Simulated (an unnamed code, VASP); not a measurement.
**Cross-check of Bi (Bismuth) between VASP and the unnamed code**

One calculation is typed for both programs; each brings its own data sets. How far apart do they land? Of the first pair: The structure shown is the end of the unnamed-code relaxation below.

Program: the unnamed code. Level of theory: plane waves, with VASP 6.6.1 beside it; LDA. Results are calculated unless marked as measured.

## Step 1: Set-up

Symmetry: R-3m, No. 166, trigonal system. The conventional cell has a = 4.519 Å, b = 4.519 Å, c = 11.271 Å, α = 90.00°, β = 90.00°, γ = 120.00°. Bi has 6 Bi at 3.06 to 3.38 Å nearest.

## Step 2: unnamed code: relaxation, LDA

The unnamed code runs on its PAW soft_1 files.

This run makes the geometry at which the two programs are then compared.

File input.yaml:

```yaml
crystal:
  lattice:
    - [2.253116714, 1.3008375413, 3.756886231]
    - [-2.253116714, 1.3008375413, 3.756886231]
    - [0.0, -2.6016750827, 3.756886231]
  atoms:
    - { symbol: Bi, position: [0.2375940331, 0.2375940318, 0.2375940331] }
    - { symbol: Bi, position: [0.7624059669, 0.7624059682, 0.7624059669] }
  conventional_axes: [[1, -1, 0], [0, 1, -1], [1, 1, 1]]
kpoints:
  mp_grid: { grid: [12, 12, 12] }
hamiltonian:
  xc: lda
  pseudopotentials: { kind: paw, paw: { folder: soft_1 }, xc_functional: pbe }
scf:
  occupations: { method: methfessel_paxton, width: 0.2 }
output:
  forces: true
  stress: true
  eigenvalues: true
relax:
  adjacent_minimum: "off"
  f_tol: 0.001
  max_steps: 60
  cell: { stress_tol: 0.01, fix: [c, angles] }
```

Launch:

```sh
dft run input.yaml --threads 4 --pin off --max-ram 10240MiB --backend cpu --events-out ev --progress --plain --runs-dir out
```

Numbers of over 12 decimals in the logs are rounded to 6 here.

The log of the run:

```text
Warning: crystal.symmetry: narrowed to the stabiliser of the fixed cell quantities (relax.cell.fix) — unitary ops 12 → 4. The narrowing is safe, since a smaller group never makes results wrong: the run goes on under it, on as many k-points as the starting group would need, or more. Excluded: 8 operations that would move a fixed cell quantity at a test strain (relax.cell.fix fixes c, alpha, beta, gamma). The cell can leave their symmetry as it relaxes.
Engine: dft, aarch64-unknown-linux-gnu
Pseudopotentials: kind: paw
Pseudopotential: Bi, paw, valence charge 15, recommended cutoff 420 eV (normal), soft_1/Bi.paw
Functional definition: SPW92
  exchange = slater_x
  correlation = pw_c
Crystal: 2 atoms, lattice volume = 66.067 Å³
Basis set: ecut = 420 eV, 1291 PW (Γ)
Bands: 19, of which v1, the nominal top of the filled ones, is band 15 counted from 1 (14 counted from 0)
Symmetry: 4 space group operations
k-points: 476 of 1728
Non-local potential: Bi, projectors of the file, l = 0: 2, l = 1: 2, l = 2: 2, l = 3: 1
PAW form: soft (Blöchl's): semilocal exchange-correlation on the pseudo side does not see the compensation charge
PAW frozen core: Bi, regenerated for the run's functional, and the local potential with it (the file was generated under x = pbe(κ = 0.804, μ = 0.219515), c = pbe(β = 0.066725))
PAW one-centre angular grid: Bi, 590 points (default); XC on 64 Gauss nodes
Initial density: superposition of atomic densities (chi_scale 0.1, normalization cell)
Initial wavefunctions: pseudopotential atomic-orbital guess
Functional: x = slater, c = lda
SCF iter   1: F=—  HF=-24175.705427 eV  |F-HF|=—  |Δ(HF+E_count)|=         —  Δρ=1.16e-2  dr2=7.55e-2  ethr=3.10e-3  ⟨swp⟩=5.5  Hψ=43529  notcnv=0
preconditioner: auto → Kerker (q_TF=auto, 2.392 Å⁻¹)  [metal: Δε(μ)=0.042 eV  Ē_g=20.359 eV  σ=0.200 eV  W_gap=0.18  n_scr=14 (ndim 8)  ℏωp=25.0 eV  f_vac=0.000  D(μ)=0.20/eV (n_scr^D=0)]
SCF iter   2: F=—  HF=-24175.689324 eV  |F-HF|=—  |Δ(HF+E_count)|=   1.61e-2  S|Δr|=    0.00e0  Δρ=7.24e-3  dr2=3.14e-2  ethr=2.52e-4  ⟨swp⟩=1.0  Hψ=12852  notcnv=0
SCF iter   3: F=—  HF=-24175.682494 eV  |F-HF|=—  |Δ(HF+E_count)|=   6.83e-3  S|Δr|=    0.00e0  Δρ=1.05e-3  dr2=1.20e-3  ethr=1.05e-4  ⟨swp⟩=2.0  Hψ=16192  notcnv=0
SCF iter   4: F=—  HF=-24175.682332 eV  |F-HF|=—  |Δ(HF+E_count)|=   1.61e-4  S|Δr|=    0.00e0  Δρ=3.37e-4  dr2=1.17e-4  ethr=3.99e-6  ⟨swp⟩=3.0  Hψ=16451  notcnv=0
SCF iter   5: F=—  HF=-24175.682333 eV  |F-HF|=—  |Δ(HF+E_count)|=   5.75e-7  S|Δr|=    0.00e0  Δρ=1.53e-4  dr2=1.87e-5  ethr=3.92e-7  ⟨swp⟩=2.0  Hψ=14780  notcnv=0
SCF iter   6: F=—  HF=-24175.682329 eV  |F-HF|=—  |Δ(HF+E_count)|=   3.88e-6  S|Δr|=    0.00e0  Δρ=2.02e-5  dr2=3.64e-7  ethr=6.22e-8  ⟨swp⟩=2.0  Hψ=16190  notcnv=0
SCF iter   7: F=-24175.682329 eV  HF=-24175.682329 eV  |F-HF|=8.26e-9  |Δ(HF+E_count)|=   1.76e-8  S|Δr|=    0.00e0  Δρ=4.71e-6  dr2=2.27e-8  ethr=3.33e-10  ⟨swp⟩=5.8  Hψ=43691  notcnv=0
SCF 1 converged in 7 iterations: F = -24175.682329 eV  dr2 = 2.27e-8
  greatest PAW one-centre occupation: 0.988 electrons in one spin orbital (limit 2), on the Bi atom at site 1 (counted from 0), in its partial waves of l = 2
relax step   1: F+E_penalty+E_count = -24175.68232908 eV  Δ(F+E_penalty+E_count) = +0.000e0 eV  max|allowed force component| = 5.132e-2 eV/Å  Δτ_max = 0.0000 Å  P = +0.642 GPa  Ω = 66.067 Å³  fix = [c, alpha, beta, gamma]  reactions: c +1.076 GPa; alpha +0.000, beta -0.000, gamma -0.000 GPa/rad  (7 SCF iters, dr2 threshold 1.00e-7 eV, accepted)
[...]
relax step   2: F+E_penalty+E_count = -24175.68269424 eV  Δ(F+E_penalty+E_count) = -3.652e-4 eV  max|allowed force component| = 2.674e-2 eV/Å  Δτ_max = 0.0072 Å  P = -0.026 GPa  Ω = 66.693 Å³  energy of the carried Pulay correction = -5.020e-5 eV  fix = [c, alpha, beta, gamma]  reactions: c +0.498 GPa; alpha +0.000, beta -0.000, gamma +0.000 GPa/rad  (4 SCF iters, dr2 threshold 2.00e-7 eV, accepted)
[...]
relax step   3: F+E_penalty+E_count = -24175.68301911 eV  Δ(F+E_penalty+E_count) = -3.249e-4 eV  max|allowed force component| = 5.973e-5 eV/Å  Δτ_max = 0.0024 Å  P = +0.233 GPa  Ω = 66.436 Å³  energy of the carried Pulay correction = -2.963e-5 eV  fix = [c, alpha, beta, gamma]  reactions: c +0.718 GPa; alpha -0.000, beta +0.000, gamma -0.000 GPa/rad  (4 SCF iters, dr2 threshold 2.00e-7 eV, accepted)
[...]
relax step   4: F+E_penalty+E_count = -24175.68304878 eV  Δ(F+E_penalty+E_count) = -2.966e-5 eV  max|allowed force component| = 9.299e-5 eV/Å  Δτ_max = 0.0000 Å  P = +0.233 GPa  Ω = 66.436 Å³  fix = [c, alpha, beta, gamma]  reactions: c +0.718 GPa; alpha -0.000, beta +0.000, gamma -0.000 GPa/rad  stress off target by 9.25e-3 GPa on what of the cell is left free  SCF on the basis re-selected at this cell (its energy is not comparable with the rows above)  (6 SCF iters)
basis re-selected at this cell: Δ(F+E_penalty+E_count) = -2.966e-5 eV, ΔP = +0.000 GPa vs the last step (what re-selecting the basis moved, of the pressure what is left beyond the Pulay correction that the steps carried, after the strain that the cell walked since its last selection, with what the two solves' SCF thresholds leave and, on support functions, any second-order correction that the steps lacked; it is no m [...]
SCF converged after 6 iterations
Stability not checked: this state was not tested for a lower state beside it, because cold or Methfessel-Paxton smearing, or corrected tetrahedra, fill the levels in a way that the test cannot read (fill_not_monotonic; see scf.lower_state_search)
Free energy (F): -24175.683049 eV
Harris-Foulkes:  -24175.683049 eV  (|F-HF|=7.28e-12)
Internal energy: -24175.685002 eV  (E = F + TS)
E sigma→0 (E₀):  -24175.683537 eV
Entropy (-TS):   0.001953 eV (0.977 meV/atom)
Fermi energy:    10.240093 eV
--- Per-component energies (eV) ---
  E_band       = -201.997903
  E_kinetic    = 511.429593
  E_local      = -2627.548309  (includes V_loc(G=0)·N_el)
  E_nonlocal   = 825.210735
  E_hartree    = 974.452448
  E_xc         = -301.937115
  E_vxc        = -263.730885  (∫ρ·V_xc dr)
  E_paw        = -20705.234321  (= ΣΔE_a)
  E_vpaw       = -596.264371  (= ΣTr[D̂ρ^β])
  E_aug_tail   = 0.000437  (compensation charges beyond the density's cutoff)
  E_ewald      = -2852.048828
  E_core_change = -0.009642  (= ΣΔE_core)
  E_smearing   = 0.001953  (= −TS)
  E_closure    = -0.000000  (closes the sum)
  Σ components = -24175.683049   (vs F -24175.683049, Δ=0.00e0)
--- Forces (eV/Å), atoms counted from 1 ---
  atom   1  Bi    -0.00000000     0.00000000     0.00009299
  atom   2  Bi     0.00000000    -0.00000000    -0.00009299
  max |Σ_I F_I| component: 1.36e-20 eV/Å
--- Stress (GPa, compression-positive) ---
       -0.009251       0.000000      -0.000000
        0.000000      -0.009251       0.000000
       -0.000000       0.000000       0.718048
  P = ⅓ Tr σ = 0.2332 GPa (2.332 kbar)
--- Band table (eV; the first three rows and the last of 476) ---
  k-point 0: bands = [... 11 lower, 2.8824, 8.8520, 8.8520, 8.8589, 13.1057, 13.3985, 13.3985, 15.8647]
  k-point 1: bands = [... 11 lower, 2.6996, 8.8634, 8.8715, 8.9150, 12.9126, 13.0613, 13.1884, 15.4608]
  k-point 2: bands = [... 11 lower, 2.2046, 8.9018, 8.9197, 9.0567, 12.2508, 12.5476, 12.6740, 15.2598]
  k-point 475: bands = [... 11 lower, -0.1091, 9.3331, 9.6405, 9.6405, 10.5810, 10.5810, 10.6669, 17.8330]
--- Relaxed structure (3 steps of the walk, 3 accepted, 1 SCFs on fresh bases) ---
  F+E_penalty+E_count = -24175.68304878 eV   max|allowed force component| = 9.299e-5 eV/Å   (the final SCF, on the basis selected at the relaxed cell)
  cell:  # Å, volume = 66.4360 Å³
    - [2.259397, 1.304463, 3.756886]
    - [-2.259397, 1.304463, 3.756886]
    - [-9.926940983754022e-19, -2.608927, 3.756886]
  atoms:
    - { symbol: Bi, position: [0.238022, 0.238022, 0.238022] }
    - { symbol: Bi, position: [0.761978, 0.761978, 0.761978] }
```

Elapsed: 31 s, on 4 threads of Arm Neoverse V1, shared host; peak memory 0.74 GiB.

Reading the cycles: dr2 is the Hartree energy of the density residual (eV), the measure of convergence; HF is the Harris–Foulkes estimate of the energy, which meets the free energy F at convergence.

## Step 3: VASP: single point, LDA, cell relaxed in part, pair 1

The same cell, functional (in two slightly different forms), mesh and smearing now go to VASP, with its own data sets.

Lines of VASP's logs that name or quote its potential files are left out.

File INCAR:

```
SYSTEM = Bi
PREC = Accurate
ENCUT = 500
EDIFF = 1E-06
NELM = 120
ISMEAR = 1
SIGMA = 0.2
LREAL = .FALSE.
ALGO = Normal
GGA = PW92
NBANDS = 21
LORBIT = 11
LWAVE = .FALSE.
LCHARG = .FALSE.
ISIF = 2
LASPH = .TRUE.
GGA_COMPAT = .FALSE.
KPAR = 2
```

File POSCAR:

```
Bi
1.0
    2.2593967269      1.3044633085      3.7568862310
   -2.2593967269      1.3044633085      3.7568862310
    0.0000000000     -2.6089266170      3.7568862310
Bi
2
Direct
    0.2380216073      0.2380216068      0.2380216073
    0.7619783927      0.7619783922      0.7619783927
```

File KPOINTS:

```
Automatic mesh
0
Gamma
12 12 12
0 0 0
```

PAW data sets: Bi_d (LDA family, release 64).

Launch:

```sh
mpirun -np 2 vasp_std
```

The log of the run:

```text
[banner, memory and clock lines left out]
running    2 mpi-ranks, on    1 nodes
 distrk:  each k-point on    1 cores,    2 groups
 distr:  one band on    1 cores,    1 groups

 POSCAR found type information on POSCAR Bi
 POSCAR found :  1 types and       2 ions
|                                                                             |
|               ----> ADVICE to this user running VASP <----                  |
|                                                                             |
|     You enforced a specific xc type in the INCAR file but a different       |
|     [... a line on the potential file left out ...]
|     I HOPE YOU KNOW WHAT YOU ARE DOING!                                     |
|                                                                             |

 LDA part: xc-table for (Slater(with rela. corr.)+PW92), standard interpolation
 POSCAR, INCAR and KPOINTS ok, starting setup
 FFT: planning ... GRIDC
 FFT: planning ... GRID_SOFT
 FFT: planning ... GRID
 WAVECAR not read
 entering main loop
       N       E                     dE             d eps       ncg     rms          rms(c)
DAV:   1     0.301677539397E+03    0.30168E+03   -0.16161E+04  7956   0.171E+03
DAV:   2     0.159831446447E+02   -0.28569E+03   -0.27958E+03  8013   0.440E+02
DAV:   3    -0.826605869166E+01   -0.24249E+02   -0.23950E+02  9518   0.146E+02
DAV:   4    -0.909562752024E+01   -0.82957E+00   -0.82897E+00  9532   0.296E+01
DAV:   5    -0.913353339094E+01   -0.37906E-01   -0.37905E-01 11379   0.566E+00    0.105E+00
DAV:   6    -0.911940021644E+01    0.14133E-01   -0.18268E-02 10310   0.152E+00    0.603E-01
DAV:   7    -0.911294217510E+01    0.64580E-02   -0.11181E-02 10320   0.121E+00    0.104E-01
DAV:   8    -0.911285795995E+01    0.84215E-04   -0.10866E-03  9037   0.411E-01    0.167E-02
DAV:   9    -0.911286278794E+01   -0.48280E-05   -0.47858E-05 11987   0.554E-02    0.554E-03
DAV:  10    -0.911286268912E+01    0.98811E-07   -0.15490E-06  6886   0.107E-02
   1 F= -.91128627E+01 E0= -.91135303E+01  d E =0.200279E-02
```

From OUTCAR (step 3):

```text
ion  position               nearest neighbor table
   1  0.238  0.238  0.238-   2 3.06   2 3.06   2 3.06   2 3.38   2 3.38   2 3.38
   2  0.762  0.762  0.762-   1 3.06   1 3.06   1 3.06   1 3.38   1 3.38   1 3.38

  LATTYP: Found a trigonal (rhomboedric) cell.
 ALAT       =     4.5739143242
 COS(alpha) =     0.5119785225

 Subroutine GETGRP returns: Found 12 space group operations
 (whereof 12 operations were pure point group operations)

The static configuration has the point symmetry D_3d.

 Found    189 irreducible k-points:

   k-points           NKPTS =    189   k-points in BZ     NKDIM =    189   number of bands    NBANDS=     21

   dimension x,y,z NGX =    36 NGY =   36 NGZ =   36
   dimension x,y,z NGXF=    72 NGYF=   72 NGZF=   72

   ENCUT  =  500.0 eV  36.75 Ry    6.06 a.u.   8.34  8.34  8.34*2*pi/ulx,y,z

   NELECT =      30.0000    total number of electrons

 k-points in reciprocal lattice and weights: Automatic mesh
   0.00000000  0.00000000  0.00000000       0.001
   0.08333333  0.00000000  0.00000000       0.003
   0.16666667  0.00000000  0.00000000       0.003
   0.25000000  0.00000000  0.00000000       0.003
   0.33333333  0.00000000  0.00000000       0.003
   0.41666667  0.00000000  0.00000000       0.003
   0.50000000  0.00000000  0.00000000       0.002
   0.08333333  0.08333333  0.00000000       0.003
   0.16666667  0.08333333  0.00000000       0.007
[...]
-0.41666667  0.50000000  0.41666667       0.003
   0.50000000  0.50000000  0.50000000       0.001

 average (electrostatic) potential at core
       1-104.1144       2-104.1144

 E-fermi :   6.7451

 k-point     1 :       0.0000    0.0000    0.0000
  band No.  band energies     occupation
    ...
     11      -6.6665      2.00000
     12      -0.5227      2.00000
     13       5.3450      2.00000
     14       5.3450      2.00000
     15       5.3529      2.00000
     16       9.5963     -0.00000
     17       9.8934     -0.00000
     18       9.8934     -0.00000
     19      12.3426      0.00000
     20      12.3426      0.00000
    ...

 k-point     2 :       0.0833    0.0000    0.0000
  band No.  band energies     occupation
    ...
     11      -6.5978      2.00000
     12      -0.7094      2.00000
     13       5.3563      2.00000
     14       5.3654      2.00000
     15       5.4112      2.00000
     16       9.4064     -0.00000
     17       9.5589     -0.00000
     18       9.6830     -0.00000
     19      11.9392      0.00000
     20      12.3961      0.00000
    ...

 k-point     3 :       0.1667    0.0000    0.0000
  band No.  band energies     occupation
    ...
     11      -6.3930      2.00000
     12      -1.2133      2.00000
     13       5.3943      2.00000
     14       5.4141      2.00000
     15       5.5588      2.00000
     16       8.7562     -0.00000
     17       9.0411     -0.00000
     18       9.1682     -0.00000
     19      11.7387      0.00000
     20      12.6195      0.00000
    ...

  Total        0.0343276      0.0343276      0.3267011      0.0000000     -0.0000000      0.0000000
  in kB        0.8278466      0.8278466      7.8787545      0.0000000     -0.0000000      0.0000000
  external PRESSURE =       3.1781493 kB  Pullay stress =       0.0000000 kB

  energy-cutoff  :      500.00
  volume of cell :       66.44
      direct lattice vectors                 reciprocal lattice vectors
     2.259396727  1.304463308  3.756886231     0.221298010  0.127766466  0.088725959
    -2.259396727  1.304463308  3.756886231    -0.221298010  0.127766466  0.088725959
     0.000000000 -2.608926617  3.756886231     0.000000000 -0.255532932  0.088725959

 POSITION                                       TOTAL-FORCE (eV/Angst)
 -----------------------------------------------------------------------------------
      0.00000     -0.00000      2.68266         0.000000      0.000000      0.013685
      0.00000     -0.00000      8.58800         0.000000     -0.000000     -0.013685
 -----------------------------------------------------------------------------------
    total drift:                               -0.000002      0.000001      0.000004

  FREE ENERGIE OF THE ION-ELECTRON SYSTEM (eV)
  ---------------------------------------------------
  free  energy   TOTEN  =        -9.1128626891 eV

  energy  without entropy=       -9.1148654751  energy(sigma->0) =       -9.11353028

 total charge
# of ion       s       p       d       tot
------------------------------------------
    1        1.533   1.382   9.916  12.831
    2        1.533   1.382   9.916  12.831
--------------------------------------------------
tot          3.067   2.764  19.831  25.662

[... 3 further parts left out ...]
```

The run ends at a pressure of 0.32 GPa, with forces up to 0.014 eV/Å.

(Part 1 of 2 ends here.)

[Lines on the potential files, build, host, timing and source positions are cut from VASP's logs without a mark.]

[Logs are printed without paths, hosts, clocks, repeated set-up lines and the standing remarks that a program may print on its own settings, such as how far it seeks lower states.]

[Hosts, paths, dates, database ids (printed as entryN), source tags and the programs' standing remarks are cut or masked in the printed files.]

[VASP runs that did not converge can be left out without a line of their own.]
